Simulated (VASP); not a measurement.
# Si (P6/mmm) in VASP: a series of runs, part 2 of 2

VASP 6.6.1.

## (3) Single point, PBEsol (strain -0.1125 x Voigt [0, 0, 1, 0, 0, 0])

INCAR reads:

```
SYSTEM = Si
PREC     = Accurate       ! precision mode
ENCUT    = 520            ! plane-wave cutoff, eV
EDIFF    = 1E-6           ! SCF threshold, eV
ISMEAR   = 0              ! smearing method
SIGMA    = 0.15           ! smearing width, eV
LREAL    = .False.        ! projectors in reciprocal space
LASPH    = .True.         ! aspherical terms in the spheres
NELM     = 80             ! most SCF steps
ALGO     = Normal         ! electronic algorithm
ISIF     = 2              ! what is computed and relaxed
LWAVE    = .False.        ! write WAVECAR
LCHARG   = .False.        ! write CHGCAR
GGA      = PS             ! functional
NBANDS   = 8              ! bands
```

KPOINTS reads:

```
Automatic mesh
0
Gamma
  21 21 20
  0 0 0
```

POSCAR reads:

```
Si
1.0
    2.6205428149      0.0000000000      0.0000000000
   -1.3102714075      2.2694566494      0.0000000000
    0.0000000000      0.0000000000      2.1888895211
Si
1
Direct
    0.0000000000      0.0000000000      0.0000000000
```

Potentials or basis: VASP PAW PBE potentials, release 64 (Si).

Launch:

```bash
> cat potpaw_PBE.64/Si/POTCAR > POTCAR
> mpirun -np 1 vasp_std > vasp.out
```

Wall time 37 s (1 thread of AMD EPYC 7R13, shared host); peak memory 0.12 GiB.

It converged, with:

* Free energy: -5.2793 eV
* Pressure: 26.3 GPa
* Band gap on the k mesh: zero (bands 2 and 3 overlap by 13.91 eV)

Stress tensor (GPa, compression positive):
```
 6.58  0.00  0.00
 0.00  6.58  0.00
 0.00  0.00 65.86
```

Levels at points of the mesh, in eV from the Fermi level:
```
           k point  band 1  band 2  band 3  band 4  band 5
(0.00, 0.00, 0.00)  -15.21    8.38    9.24    9.24   11.39
(0.00, 0.00, 0.50)   -7.93   -7.78   15.11   15.11   15.25
```

Caveat: the cell differs from its parent crystal (strain -0.1125 x Voigt [0, 0, 1, 0, 0, 0]); the PAW data sets were made with another functional, which shifts forces and pressure a little.

## (4) Single point, PBEsol (strain -0.0750 x Voigt [0, 0, 1, 0, 0, 0])

INCAR reads:

```
PREC = Accurate ; ENCUT = 520
EDIFF = 1E-6 ; ISMEAR = 0
SIGMA = 0.15 ; LREAL = F
LASPH = T ; NELM = 100
ALGO = Normal ; ISIF = 2
LWAVE = F ; LCHARG = F
GGA = PS ; NBANDS = 8
```

KPOINTS reads:

```
regular mesh
0
Gamma
  21 21 20
```

Edit POSCAR of step 3 so:

```diff
@@ -4,3 +4,3 @@
    -1.3102714075      2.2694566494      0.0000000000
-    0.0000000000      0.0000000000      2.1888895211
+    0.0000000000      0.0000000000      2.2813778108
 Si
```

Potentials or basis: VASP PAW PBE potentials, release 64 (Si).

Launch:

```bash
> cat potpaw_PBE.64/Si/POTCAR > POTCAR
> mpirun -np 1 vasp_std > vasp.out
```

OUTCAR:

```text
PREC = Accurate
   ENCUT = 520
   EDIFF = 1E-6
   ISMEAR = 0
   LREAL = F
   LASPH = T
   NELM = 100
   ISIF = 2
   GGA = PS

 ion  position               nearest neighbor table
   1  0.000  0.000  0.000-

  LATTYP: Found a hexagonal cell.
 ALAT       =     2.6205428149
 C/A-ratio  =     0.8705745229

  Lattice vectors:

 A1 = (   2.6205428149,   0.0000000000,   0.0000000000)
 A2 = (  -1.3102714075,   2.2694566494,   0.0000000000)
[... 435 lines left out ...]
 k-point    24 :       0.1905    0.0952    0.0000
  band No.  band energies     occupation
      1      -2.3926      2.00000
      2      11.5210      0.00000
      3      14.1681      0.00000
      4      20.7892      0.00000
      5      23.4205      0.00000
      6      24.4271      0.00000
      7      28.2457      0.00000
      8      34.6486      0.00000

 [... further k-points ...]
[... 5 lines left out ...]
  --------------------------------------------------------------------------------------
  -------------------------------------------------------------------------------------
  Total        0.4410200      0.4410200      2.9327643     -0.0000000     -0.0000000      0.0000000
  in kB       52.0785098     52.0785098    346.3198501     -0.0000000     -0.0000000      0.0000000
  external PRESSURE =     150.1589566 kB  Pullay stress =       0.0000000 kB

 VOLUME and BASIS-vectors are now :
 -----------------------------------------------------------------------------
  energy-cutoff  :      520.00
  volume of cell :       13.57
      direct lattice vectors                 reciprocal lattice vectors
     2.620542815  0.000000000  0.000000000     0.381600329  0.220317053  0.000000000
    -1.310271407  2.269456649  0.000000000     0.000000000  0.440634105  0.000000000
     0.000000000  0.000000000  2.281377811     0.000000000  0.000000000  0.438331606

 POSITION                                       TOTAL-FORCE (eV/Angst)
 -----------------------------------------------------------------------------------
      0.00000      0.00000      0.00000        -0.000000      0.000000      0.000000
 -----------------------------------------------------------------------------------
    total drift:                               -0.000000     -0.000000      0.000000

  FREE ENERGIE OF THE ION-ELECTRON SYSTEM (eV)
  ---------------------------------------------------
  free  energy   TOTEN  =        -5.4469962832 eV

  energy  without entropy=       -5.4433118245  energy(sigma->0) =       -5.44515405
```

stdout:

```text
POSCAR found type information on POSCAR Si
 POSCAR found :  1 types and       1 ions
 scaLAPACK will be used
 -----------------------------------------------------------------------------
|                                                                             |
|                                                                             |
|     You enforced a specific xc type in the INCAR file but a different       |
|     I HOPE YOU KNOW WHAT YOU ARE DOING!                                     |
|                                                                             |
 -----------------------------------------------------------------------------

 LDA part: xc-table for (Slater+PW92), standard interpolation
 POSCAR, INCAR and KPOINTS ok, starting setup
 FFT: planning ... GRIDC
 FFT: planning ... GRID_SOFT
 FFT: planning ... GRID
 WAVECAR not read
 entering main loop
```

Wall time 51 s (1 thread of AMD EPYC 7R13, shared host); peak memory 0.12 GiB.

What came out:

- Free energy: -5.4470 eV
- Pressure: 15.0 GPa
- Band gap on the k mesh: zero (bands 2 and 3 overlap by 13.39 eV)

Caveat: the cell differs from its parent crystal (strain -0.0750 x Voigt [0, 0, 1, 0, 0, 0]); the PAW data sets were made with another functional, which shifts forces and pressure a little.

## (5) Single point, PBEsol (strain -0.0375 x Voigt [0, 0, 1, 0, 0, 0])

INCAR reads:

```
PREC = Accurate
ENCUT = 520
EDIFF = 1E-6
ISMEAR = 0
SIGMA = 0.15
LREAL = False
LASPH = True
NELM = 100
ALGO = Normal
ISIF = 2
LWAVE = False
LCHARG = False
GGA = PS
NBANDS = 8
```

KPOINTS reads:

```
Automatic mesh
0
Gamma
  21 21 20
```

Edit POSCAR of step 4 so:

```diff
@@ -4,3 +4,3 @@
    -1.3102714075      2.2694566494      0.0000000000
-    0.0000000000      0.0000000000      2.2813778108
+    0.0000000000      0.0000000000      2.3738661004
 Si
```

Launch:

```bash
> cat potpaw_PBE.64/Si/POTCAR > POTCAR
> mpirun -np 1 vasp_std > vasp.out
```

It took 65 s on 1 thread of AMD EPYC 7R13, shared host; peak memory 0.13 GiB.

Results (log left out):

```yaml
Free_energy: -5.5295 eV
Pressure: 6.7 GPa
Band_gap_on_the_k_mesh: zero (bands 2 and 3 overlap by 12.79 eV)
```

Stress tensor (GPa, compression positive):
```
 2.95  0.00  0.00
 0.00  2.95  0.00
 0.00  0.00 14.07
```

Levels at points of the mesh, in eV from the Fermi level:
| k point | band 1 | band 2 | band 3 | band 4 | band 5 | band 6 | band 7 |
| --- | --- | --- | --- | --- | --- | --- | --- |
| (0.00, 0.00, 0.00) | -14.50 | 7.87 | 9.50 | 10.00 | 10.00 | 11.98 | 11.98 |
| (0.00, 0.00, 0.50) | -8.88 | -7.48 | 14.26 | 14.26 | 15.24 | 15.24 | 16.11 |

Caveat: the cell differs from its parent crystal (strain -0.0375 x Voigt [0, 0, 1, 0, 0, 0]); the PAW data sets were made with another functional, which shifts forces and pressure a little.

## (6) The runs side by side

```csv
cell,gap on the mesh (eV),pressure (GPa)
"a = 2.621, b = 2.621, c = 2.096 Å, angles 90.0, 90.0, 120.0°, 1 atom",none,42.9
"a = 2.621, b = 2.621, c = 2.189 Å, angles 90.0, 90.0, 120.0°, 1 atom",none,26.3
"a = 2.621, b = 2.621, c = 2.281 Å, angles 90.0, 90.0, 120.0°, 1 atom",none,15.0
"a = 2.621, b = 2.621, c = 2.374 Å, angles 90.0, 90.0, 120.0°, 1 atom",none,6.7
```

Alike in all rows: task single point; level PBEsol; potentials or basis VASP PAW PBE potentials, release 64 (Si); no spin polarisation; k mesh 21 × 21 × 20; cutoff (eV) 520; smearing gaussian 0.15 eV.

Caveats: the PAW data sets were made with another functional, which shifts forces and pressure a little.

Total energies depend on the potentials used, so only differences within one code and one set of settings carry meaning.
